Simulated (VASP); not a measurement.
# ZrSe3: pressure against volume, fitted and tested on a withheld row

System: ZrSe3, 2 Zr and 6 Se in the cell, space group P2_1/m. From the study “A VASP study of ZrSe3 (LDA): structure first, properties next”.

Method: LDA; plane waves and PAW (Zr_sv, Se) (VASP 6.6.1). Settings shared by all rows: PAW datasets (Zr_sv, Se), PAW release LDA 64, 4×5×2 k-mesh, ENCUT 400 eV, ISMEAR 0, SIGMA 0.05 eV. Spin-orbit coupling is left out; it would split some degenerate bands. The k-sampling is coarse for a metal, so the Fermi level, pressures and the shape of the cell carry errors. On so coarse a mesh, imaginary modes of a metal may be numerical noise or a true instability. The bonds form layers, and without a dispersion term the spacing between them, and what depends on it, is unreliable. No search among competing phases was made, and a listed structure need not be the one stable at ambient conditions. All values are for a static lattice at zero temperature.

Each row is one run; the cell is scaled evenly and the fractional positions agree within 0.0002.

Results; the value marked ? is withheld:

```csv
volume (Å³/atom),pressure (GPa)
20.679,6.88
21.119,4.34
21.559,?
21.999,0.00
22.439,-1.86
22.879,-3.53
23.319,-5.02
```

Q: Fit the rows given and predict the pressure at volume = 21.559 Å³/atom.

**Law.** The bulk modulus is B = −dP/d ln V, and it changes with volume, so the pressure is fitted as a parabola in u = ln(V/21.999). In symbols, P = c0 + c1 u + c2 u², with pressure in GPa.

**Fit.** Least squares on 6 rows gives c0 = -0.002235, c1 = -98.1871 and c2 = 208.515.

```csv
volume (Å³/atom),u,computed,fit,computed − fit
20.679,-0.061878,6.88,6.872,0.008
21.119,-0.040824,4.34,4.354,-0.014
21.999,0,0.00,-0.002,0.002
22.439,0.019804,-1.86,-1.865,0.005
22.879,0.039222,-3.53,-3.533,0.003
23.319,0.058271,-5.02,-5.016,-0.004
```

At V = 21.999, where u = 0, the slope gives B = −dP/d ln V = 98.2 GPa. The fit crosses zero pressure at u = -2.3e-5, V = 22 Å³/atom.

Shape and fractional positions are held, so this modulus can lie above that of a cell free to relax.

**Prediction.** At volume = 21.559 Å³/atom, u = -0.020204, so the law predicts 2.067 GPa. The computed value is 2.06 GPa, within one unit of its last digit of the prediction. The row lies between fitted rows, so this is an interpolation. The miss is of the size of the rounding of the printed values.

Wall times in the study that this comes from, which may hold more runs than are used here (VASP, SCF, LDA, ZrSe3, 8 atoms, k-mesh 4×5×2, cutoff 400 eV): 7 runs, 18 to 20 s each, on 4 MPI ranks of AMD EPYC 7R43 (Zen 3), shared host.

[Lines on the potential files, build, host, timing and source positions are cut from VASP's logs without a mark.]

[Logs are printed without paths, hosts, clocks, repeated set-up lines and the standing remarks that a program may print on its own settings, such as how far it seeks lower states.]

[Hosts, paths, dates, database ids (printed as entryN), source tags and the programs' standing remarks are cut or masked in the printed files.]

[A measured line is paired with the nearest computed mode of its activity, which favours agreement.]

[In band tables of VASP the shares of atoms and orbitals are scaled to a sum of 1 inside the atoms' spheres.]
